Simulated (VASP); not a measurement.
# MgRh (Pm-3m) in VASP: further runs

Runs on MgRh. Level: PBEsol. Tasks: single point, relaxation of cell and atoms.

Program: VASP 6.6.1. These are calculated values, not measurements. Logs are shortened: lines on timing, memory, paths and dates and some standing lists are left out, and cuts for length are marked.

### 1 The cell of the first run

The structure is cubic, space group Pm-3m (No. 221). Conventional cell: a = 3.083 Å, b = 3.083 Å, c = 3.083 Å, α = 90.00°, β = 90.00°, γ = 90.00°. Mg (site symmetry m-3m) has 8 Rh at 2.67 Å and 6 Mg at 3.08 Å within 3.5 Å. Within 3.5 Å of Rh (site symmetry m-3m) lie 8 Mg at 2.67 Å and 6 Rh at 3.08 Å.

### 2 Single point, PBEsol

Input file INCAR:

```
ALGO = Normal
EDIFF = 1E-6
ENCUT = 520
GGA = PS
ISIF = 2
ISMEAR = 0
LASPH = True
LCHARG = True
LELF = True
LREAL = False
LVHAR = True
LWAVE = False
NBANDS = 16
NELM = 100
PREC = Accurate
SIGMA = 0.1
```

Input file KPOINTS:

```
k-points
0
Gamma
  14 14 14
```

Input file POSCAR:

```
MgRh
1.0
    3.0826534647      0.0000000000      0.0000000000
    0.0000000000      3.0826534647      0.0000000000
    0.0000000000      0.0000000000      3.0826534647
Mg Rh
1 1
Direct
    0.0000000000      0.0000000000      0.0000000000
    0.5000000000      0.5000000000      0.5000000000
```

Potentials or basis: VASP PAW PBE potentials, release 64 (Mg, Rh_pv).

Run with:

```sh
$ cat potpaw_PBE.64/Mg/POTCAR potpaw_PBE.64/Rh_pv/POTCAR > POTCAR
$ mpirun -np 1 vasp_std > vasp.out
```

OUTCAR:

```text
EDIFF = 1E-6
   ENCUT = 520
   GGA = PS
   ISIF = 2
   ISMEAR = 0
   LASPH = True
   LREAL = False
   NELM = 100
   PREC = Accurate

 ion  position               nearest neighbor table
   1  0.000  0.000  0.000-   2 2.67   2 2.67   2 2.67   2 2.67   2 2.67   2 2.67   2 2.67   2 2.67

   2  0.500  0.500  0.500-   1 2.67   1 2.67   1 2.67   1 2.67   1 2.67   1 2.67   1 2.67   1 2.67

  LATTYP: Found a simple cubic cell.
 ALAT       =     3.0826534647

  Lattice vectors:

 A1 = (   3.0826534647,   0.0000000000,   0.0000000000)
 A2 = (   0.0000000000,   3.0826534647,   0.0000000000)
 A3 = (   0.0000000000,   0.0000000000,   3.0826534647)

Analysis of symmetry for initial positions (statically):
=====================================================================
 Subroutine PRICEL returns:
 Original cell was already a primitive cell.

 Routine SETGRP: Setting up the symmetry group for a
 simple cubic supercell.

 Subroutine GETGRP returns: Found 48 space group operations
 (whereof 48 operations were pure point group operations)
 out of a pool of 48 trial point group operations.

The static configuration has the point symmetry O_h .

Analysis of symmetry for dynamics (positions and initial velocities):
=====================================================================
 Subroutine PRICEL returns:
 Original cell was already a primitive cell.

 Routine SETGRP: Setting up the symmetry group for a
 simple cubic supercell.

 Subroutine GETGRP returns: Found 48 space group operations
 (whereof 48 operations were pure point group operations)
 out of a pool of 48 trial point group operations.

The dynamic configuration has the point symmetry O_h .

 Subroutine INISYM returns: Found 48 space group operations
 (whereof 48 operations are pure point group operations),
 and found     1 'primitive' translations

----------------------------------------------------------------------------------------

                                     Primitive cell

  volume of cell :      29.2937

  direct lattice vectors                    reciprocal lattice vectors
     3.082653465  0.000000000  0.000000000     0.324395853  0.000000000  0.000000000
     0.000000000  3.082653465  0.000000000     0.000000000  0.324395853  0.000000000
     0.000000000  0.000000000  3.082653465     0.000000000  0.000000000  0.324395853

  length of vectors
     3.082653465  3.082653465  3.082653465     0.324395853  0.324395853  0.324395853

  position of ions in fractional coordinates (direct lattice)
[... 75 lines left out ...]
   LSORBIT =      F    spin-orbit coupling
   LASPH  =      T    aspherical Exc in radial PAW
   ENCUT  =  520.0 eV  38.22 Ry    6.18 a.u.   5.73  5.73  5.73*2*pi/ulx,y,z
   NELM   =    100;   NELMIN=  2; NELMDL= -5     # of ELM steps
   EDIFF  = 0.1E-05   stopping-criterion for ELM
   LREAL  =      F    real-space projection
   EDIFFG = 0.1E-04   stopping-criterion for IOM
   NSW    =      0    number of steps for IOM
   IBRION =     -1    ionic relax: 0-MD 1-quasi-New 2-CG
   NFREE  =      0    steps in history (QN), initial steepest desc. (CG)
   ISIF   =      2    stress and relaxation
   ISYM   =      2    0-nonsym 1-usesym 2-fastsym
   POTIM  = 0.5000    time-step for ionic-motion
   TEBEG  =    0.0;   TEEND  =   0.0 temperature during run
   PSTRESS=    0.0 pullay stress
   NELECT =      17.0000    total number of electrons
   NUPDOWN=      -1.0000    fix difference up-down
   EMIN   =  10.00;   EMAX   =-10.00  energy-range for DOS
   EFERMI =   0.00;   METHOD = LEGACY
   ISMEAR =     0;   SIGMA  =   0.10  broadening in eV -4-tet -1-fermi 0-gaus
   EFERMI_NEDOS =   21; number of points for ismear=-14 and -15
   IALGO  =     38    algorithm
   IMIX   =      4    mixing-type and parameters
     AMIX     =   0.40;   BMIX     =  1.00
     AMIX_MAG =   1.60;   BMIX_MAG =  1.00
  volume/ion in A,a.u.               =      14.65        98.84
  Fermi-wavevector in a.u.,A,eV,Ry     =   1.365525  2.580469 25.370232  1.864659
  Thomas-Fermi vector in A             =   2.491746
   LORBIT       =      0    0 simple, 1 ext, 2 COOP (PROOUT), +10 PAW based schemes
   GGA     = PS    functional components
   LHFCALC =     F    Hartree Fock is set to
   AEXX    =    0.0000 exact exchange contribution
   IVDW    =     0    specifies the selected vdW correction
   LEPSILON=     F    determine dielectric tensor
   LRPA    =     F    only Hartree local field effects (RPA)
 non-spin polarized calculation
 Gauss-broadening in eV      SIGMA  =   0.10
  energy-cutoff  :      520.00
  volume of cell :       29.29
 maximum number of plane-waves:       840
 NGX is ok and might be reduce to    24
   NGX = 11   NGY = 11   NGZ = 11

 number of electron      17.0000010 magnetization

 Free energy of the ion-electron system (eV)
  ---------------------------------------------------
  ext. energy  EPLUGINS =         0.00000000
  ---------------------------------------------------
  free energy    TOTEN  =       -10.63591664 eV

  energy without entropy =      -10.62948591  energy(sigma->0) =      -10.63270128

 E-fermi :   6.7385     XC(G=0): -11.8960

 val. band max:        6.7344700274   @ k =   0.5000   0.2857   0.0000
 cond. band min:       6.7388141273   @ k =   0.5000   0.0000   0.0000
 fundamental gap:      0.0043440999
 Fermi energy:         6.7385371155

 k-point     1 :       0.0000    0.0000    0.0000
  band No.  band energies     occupation
      1     -38.3491      2.00000
      2     -38.3491      2.00000
      3     -38.3491      2.00000
      4      -0.3122      2.00000
      5       3.7991      2.00000
      6       3.7991      2.00000
[... 433 lines left out ...]
      3     -38.3398      2.00000
      4       2.3138      2.00000
      5       4.0727      2.00000
      6       4.7619      2.00000
[... 8 lines left out ...]
     15      23.2470      0.00000
     16      24.0282      0.00000

 [... further k-points ...]
[... 5 lines left out ...]
  --------------------------------------------------------------------------------------
  -------------------------------------------------------------------------------------
  Total        0.0189705      0.0189705      0.0189705      0.0000000      0.0000000     -0.0000000
  in kB        1.0375634      1.0375634      1.0375634      0.0000000      0.0000000     -0.0000000
  external PRESSURE =       1.0375634 kB  Pullay stress =       0.0000000 kB

 VOLUME and BASIS-vectors are now :
 -----------------------------------------------------------------------------
  energy-cutoff  :      520.00
  volume of cell :       29.29
      direct lattice vectors                 reciprocal lattice vectors
     3.082653465  0.000000000  0.000000000     0.324395853  0.000000000  0.000000000
     0.000000000  3.082653465  0.000000000     0.000000000  0.324395853  0.000000000
     0.000000000  0.000000000  3.082653465     0.000000000  0.000000000  0.324395853

 POSITION                                       TOTAL-FORCE (eV/Angst)
 -----------------------------------------------------------------------------------
      0.00000      0.00000      0.00000         0.000000      0.000000      0.000000
      1.54133      1.54133      1.54133         0.000000      0.000000      0.000000
 -----------------------------------------------------------------------------------
    total drift:                                0.000000     -0.000000     -0.000000

  FREE ENERGIE OF THE ION-ELECTRON SYSTEM (eV)
  ---------------------------------------------------
  free  energy   TOTEN  =       -10.6359166424 eV

  energy  without entropy=      -10.6294859088  energy(sigma->0) =      -10.63270128
```

It took 13 s on 1 thread of Intel Xeon 6975P-C (Granite Rapids), shared host; peak memory 0.18 GiB.

What came out:

| Property | Result |
| --- | --- |
| Free energy | -10.6359 eV |
| Pressure | 0.1 GPa |

Caveat: the PAW data sets were made with another functional, which shifts forces and pressure a little.

### 3 Relaxation of cell and atoms, PBEsol

This run uses another cell than the first one, of 14.88 Å³/atom, 1.016 times its volume.

Input file INCAR:

```
SYSTEM = MgRh
PREC = Accurate ; ENCUT = 600
EDIFF = 1E-6 ; ISMEAR = 0
SIGMA = 0.1 ; LREAL = .FALSE.
LASPH = .TRUE. ; NELM = 100
ALGO = Normal ; ISIF = 3
LWAVE = .FALSE. ; LCHARG = .FALSE.
GGA = PS ; IBRION = 2
NSW = 100 ; EDIFFG = -0.005
```

Input file KPOINTS:

```
Automatic mesh
0
G
  14 14 14
  0 0 0
```

Input file POSCAR:

```
MgRh
1.0
    3.0992000000      0.0000000000      0.0000000000
    0.0000000000      3.0992000000      0.0000000000
    0.0000000000      0.0000000000      3.0992000000
Mg Rh
1 1
Direct
    0.0000000000      0.0000000000      0.0000000000
    0.5000000000      0.5000000000      0.5000000000
```

Potentials or basis: VASP PAW PBE potentials, release 64 (Mg, Rh_pv).

Run with:

```sh
$ cat potpaw_PBE.64/Mg/POTCAR potpaw_PBE.64/Rh_pv/POTCAR > POTCAR
$ mpirun -np 1 vasp_std > vasp.out
```

OUTCAR:

```text
SYSTEM = MgRh
   PREC = Accurate
   ENCUT = 600
   EDIFF = 1E-6
   ISMEAR = 0
   LREAL = .FALSE.
   LASPH = .TRUE.
   NELM = 100
   ISIF = 3
   GGA = PS
   IBRION = 2
   NSW = 100
   EDIFFG = -0.005

 ion  position               nearest neighbor table
   1  0.000  0.000  0.000-   2 2.68   2 2.68   2 2.68   2 2.68   2 2.68   2 2.68   2 2.68   2 2.68

   2  0.500  0.500  0.500-   1 2.68   1 2.68   1 2.68   1 2.68   1 2.68   1 2.68   1 2.68   1 2.68

  LATTYP: Found a simple cubic cell.
 ALAT       =     3.0992000000

  Lattice vectors:

 A1 = (   3.0992000000,   0.0000000000,   0.0000000000)
 A2 = (   0.0000000000,   3.0992000000,   0.0000000000)
 A3 = (   0.0000000000,   0.0000000000,   3.0992000000)

Analysis of symmetry for initial positions (statically):
=====================================================================
 Subroutine PRICEL returns:
 Original cell was already a primitive cell.

 Routine SETGRP: Setting up the symmetry group for a
 simple cubic supercell.

 Subroutine GETGRP returns: Found 48 space group operations
 (whereof 48 operations were pure point group operations)
 out of a pool of 48 trial point group operations.

The static configuration has the point symmetry O_h .

[... 170 lines left out ...]
  Total       -0.3634101     -0.3634101     -0.3634101      0.0000000      0.0000000      0.0000000
  in kB      -19.5595446    -19.5595446    -19.5595446      0.0000000      0.0000000      0.0000000
  external PRESSURE =     -19.5595446 kB  Pullay stress =       0.0000000 kB
[... 59 lines left out ...]
--------------------------------------- Ionic step        3  -------------------------------------------

 number of electron      17.0000003 magnetization

 Free energy of the ion-electron system (eV)
  ---------------------------------------------------
  ext. energy  EPLUGINS =         0.00000000
  ---------------------------------------------------
  free energy    TOTEN  =       -10.63654347 eV

  energy without entropy =      -10.63011173  energy(sigma->0) =      -10.63332760

 E-fermi :   6.7334     XC(G=0): -11.8937

 val. band max:        6.7293598579   @ k =   0.5000   0.2857   0.0000
 cond. band min:       6.7334731807   @ k =   0.5000   0.0000   0.0000
 fundamental gap:      0.0041133228
 Fermi energy:         6.7333506280

 k-point     1 :       0.0000    0.0000    0.0000
  band No.  band energies     occupation
      1     -38.3544      2.00000
      2     -38.3544      2.00000
      3     -38.3544      2.00000
      4      -0.3150      2.00000
      5       3.7959      2.00000
      6       3.7959      2.00000
      7       6.5872      1.96120
      8       6.5872      1.96120
      9       6.5872      1.96120
     10      15.1703      0.00000
     11      15.1703      0.00000
     12      15.1703      0.00000
[... 331 lines left out ...]
 k-point    24 :       0.3571    0.2143    0.0000
  band No.  band energies     occupation
      1     -38.4305      2.00000
      2     -38.3856      2.00000
      3     -38.3450      2.00000
      4       2.3102      2.00000
      5       4.0691      2.00000
      6       4.7580      2.00000
      7       5.7187      2.00000
      8       5.7513      2.00000
      9       6.2526      2.00000
     10       9.8344      0.00000
     11      14.1063      0.00000
     12      16.8972      0.00000

 [... further k-points ...]
[... 5 lines left out ...]
  --------------------------------------------------------------------------------------
  -------------------------------------------------------------------------------------
  Total        0.0058588      0.0058588      0.0058588     -0.0000000     -0.0000000      0.0000000
  in kB        0.3202959      0.3202959      0.3202959     -0.0000000     -0.0000000      0.0000000
  external PRESSURE =       0.3202959 kB  Pullay stress =       0.0000000 kB
[... 17 lines left out ...]
  FREE ENERGIE OF THE ION-ELECTRON SYSTEM (eV)
  ---------------------------------------------------
  free  energy   TOTEN  =       -10.6365434742 eV

  energy  without entropy=      -10.6301117254  energy(sigma->0) =      -10.63332760

 reached required accuracy - stopping structural energy minimisation
```

CONTCAR:

```text
MgRh
   1.00000000000000
     3.0831168612167676   -0.0000000000000000    0.0000000000000000
     0.0000000000000000    3.0831168612167676   -0.0000000000000000
     0.0000000000000000    0.0000000000000000    3.0831168612167676
  Mg              Rh
     1     1
Direct
     0.0000000000000000    0.0000000000000000    0.0000000000000000
     0.5000000000000000    0.5000000000000000    0.5000000000000000

  0.00000000E+00  0.00000000E+00  0.00000000E+00
  0.00000000E+00  0.00000000E+00  0.00000000E+00
```

Wall time 44 s (1 thread of Intel Xeon 6975P-C (Granite Rapids), shared host); peak memory 0.21 GiB.

Results:

| Item | Value |
| --- | --- |
| Free energy | -10.6365 eV |
| Relaxed volume | 14.65 Å³/atom |
| Relaxed cell | a = 3.083 Å, b = 3.083 Å, c = 3.083 Å, α = 90.00°, β = 90.00°, γ = 90.00° |
| Space group after relaxing (to 0.05 Å) | Pm-3m (No. 221) |
| Energy gained by relaxing | 1.4 meV/atom |
| Ionic steps | 3 |
| Pressure after relaxing | 0.0 GPa |

The path:
```tsv
step	energy change (eV)	largest force (eV/Å)	pressure (GPa)	volume (Å³)
1	0.0000	0.0000	-1.96	29.77
2	-0.0015	0.0000	1.44	28.99
3	-0.0028	0.0000	0.03	29.31
```

Final structure:
```xyz
2
Lattice="3.0831 0.0000 0.0000 0.0000 3.0831 0.0000 0.0000 0.0000 3.0831" Properties=species:S:1:pos:R:3 pbc="T T T"
Mg    0.0000    0.0000    0.0000
Rh    1.5416    1.5416    1.5416
```

Caveat: the PAW data sets were made with another functional, which shifts forces and pressure a little.

### 4 Single point, PBEsol

This run uses another cell than the first one, of 14.69 Å³/atom, 1.003 times its volume.

Input file INCAR:

```
  PREC = Accurate
  ENCUT = 520
  EDIFF = 1E-6
  ISMEAR = -1
  SIGMA = 0.15
  LREAL = F
  LASPH = T
  NELM = 100
  ALGO = Normal
  ISIF = 2
  LWAVE = F
  LCHARG = F
  GGA = PS
  NBANDS = 16
```

Input file KPOINTS:

```
Automatic mesh
0
Gamma
  16 16 16
```

Input file POSCAR:

```
MgRh
1.0
    3.0854965230      0.0000000000      0.0000000000
    0.0000000000      3.0854965230      0.0000000000
    0.0000000000      0.0000000000      3.0854965230
Mg Rh
1 1
Direct
    0.0000000000      0.0000000000      0.0000000000
    0.5000000000      0.5000000000      0.5000000000
```

Run with:

```sh
$ cat potpaw_PBE.64/Mg/POTCAR potpaw_PBE.64/Rh_pv/POTCAR > POTCAR
$ mpirun -np 1 vasp_std > vasp.out
```

Wall time 17 s (1 thread of Intel Xeon 6975P-C (Granite Rapids), shared host); peak memory 0.2 GiB.

It converged, with:

```yaml
Free_energy: -10.6821 eV
Pressure: 0.1 GPa
```

Levels at points of the mesh, in eV from the Fermi level:
| k point | band 6 | band 7 | band 8 | band 9 | band 10 | band 11 | band 12 | band 13 |
| --- | --- | --- | --- | --- | --- | --- | --- | --- |
| (0.00, 0.00, 0.00) | -3.03 | -0.26 | -0.26 | -0.26 | 8.34 | 8.34 | 8.34 | 11.49 |
| (0.50, 0.00, 0.00) | -2.52 | -1.32 | -1.32 | -0.12 | 1.67 | 9.21 | 11.75 | 11.75 |
| (0.50, 0.50, 0.00) | -1.17 | -1.17 | 0.63 | 0.64 | 0.64 | 4.56 | 7.43 | 14.59 |
| (0.50, 0.50, 0.50) | -3.23 | 0.69 | 0.69 | 4.53 | 4.53 | 4.53 | 7.57 | 9.22 |

Caveat: the PAW data sets were made with another functional, which shifts forces and pressure a little.

### 5 Relaxation of cell and atoms, PBEsol

Input file INCAR:

```
SYSTEM = MgRh
ALGO     = Normal         ! electronic algorithm
EDIFF    = 1E-6           ! SCF threshold, eV
EDIFFG   = -0.001         ! ionic threshold
ENCUT    = 600            ! plane-wave cutoff, eV
GGA      = PS             ! functional
IBRION   = 2              ! ionic algorithm
ISIF     = 3              ! what is computed and relaxed
ISMEAR   = -1             ! smearing method
LASPH    = .True.         ! aspherical terms in the spheres
LCHARG   = .False.        ! write CHGCAR
LREAL    = .False.        ! projectors in reciprocal space
LWAVE    = .False.        ! write WAVECAR
NELM     = 100            ! most SCF steps
NSW      = 80             ! ionic steps
PREC     = Accurate       ! precision mode
SIGMA    = 0.15           ! smearing width, eV
```

Input file KPOINTS:

```
k-points
0
Gamma
  16 16 16
  0 0 0
```

Input file POSCAR:

```
MgRh
1.0
    3.0826534647      0.0000000000      0.0000000000
    0.0000000000      3.0826534647      0.0000000000
    0.0000000000      0.0000000000      3.0826534647
Mg Rh
1 1
Direct
    0.0000000000      0.0000000000      0.0000000000
    0.5000000000      0.5000000000      0.5000000000
```

Run with:

```sh
$ cat potpaw_PBE.64/Mg/POTCAR potpaw_PBE.64/Rh_pv/POTCAR > POTCAR
$ mpirun -np 1 vasp_std > vasp.out
```

Run time: 53 s. Hardware: 1 thread of Intel Xeon 6975P-C (Granite Rapids), shared host; peak memory 0.23 GiB.

It converged, with:

```
Free energy                            : -10.6823 eV
Relaxed volume                         : 14.69 Å³/atom
Relaxed cell                           : a = 3.086 Å, b = 3.086 Å, c = 3.086 Å, α = 90.00°, β = 90.00°, γ = 90.00°
Space group after relaxing (to 0.05 Å) : Pm-3m (No. 221)
Energy gained by relaxing              : 0.1 meV/atom
Ionic steps                            : 3
Pressure after relaxing                : 0.0 GPa
```

Step by step:
| step | energy change (eV) | largest force (eV/Å) | pressure (GPa) | volume (Å³) |
| --- | --- | --- | --- | --- |
| 1 | 0.0000 | 0.0000 | 0.41 | 29.29 |
| 2 | -0.0001 | 0.0000 | -0.31 | 29.45 |
| 3 | -0.0001 | 0.0000 | 0.01 | 29.39 |

Final structure:
```
CELL_PARAMETERS angstrom
3.08595 0.00000 0.00000
0.00000 3.08595 0.00000
0.00000 0.00000 3.08595
ATOMIC_POSITIONS crystal
Mg 0.00000 0.00000 0.00000
Rh 0.50000 0.50000 0.50000
```

Levels at points of the mesh, in eV from the Fermi level:
```csv
k point,band 7,band 8,band 9,band 10,band 11,band 12
"(0.00, 0.00, 0.00)",-0.26,-0.26,-0.26,8.33,8.33,8.33
"(0.50, 0.00, 0.00)",-1.32,-1.32,-0.12,1.67,9.21,11.75
"(0.50, 0.50, 0.00)",-1.17,0.63,0.64,0.64,4.55,7.43
"(0.50, 0.50, 0.50)",0.69,0.69,4.53,4.53,4.53,7.56
```

Caveat: the PAW data sets were made with another functional, which shifts forces and pressure a little. Zero-point motion and thermal expansion aren't in these numbers.

### 6 The runs side by side

```csv
task,cell,k mesh,cutoff (eV),smearing,gap on the mesh (eV),pressure (GPa),relaxed volume (Å³/atom)
single point,"a = 3.083 Å, 2 atoms",14 × 14 × 14,520,gaussian 0.1 eV,none,0.1,-
relaxation of cell and atoms,"relaxed from a = 3.099 Å, 2 atoms",14 × 14 × 14,600,gaussian 0.1 eV,none,0.0,14.65
single point,"a = 3.085 Å, 2 atoms",16 × 16 × 16,520,fermi-dirac 0.15 eV,none,0.1,-
relaxation of cell and atoms,"relaxed from a = 3.083 Å, 2 atoms",16 × 16 × 16,600,fermi-dirac 0.15 eV,none,0.0,14.69
```

Alike in all rows: level PBEsol; potentials or basis VASP PAW PBE potentials, release 64 (Mg, Rh_pv); no spin polarisation.

Caveats: the PAW data sets were made with another functional, which shifts forces and pressure a little.

Absolute energies hang on the potentials; compare differences alone.
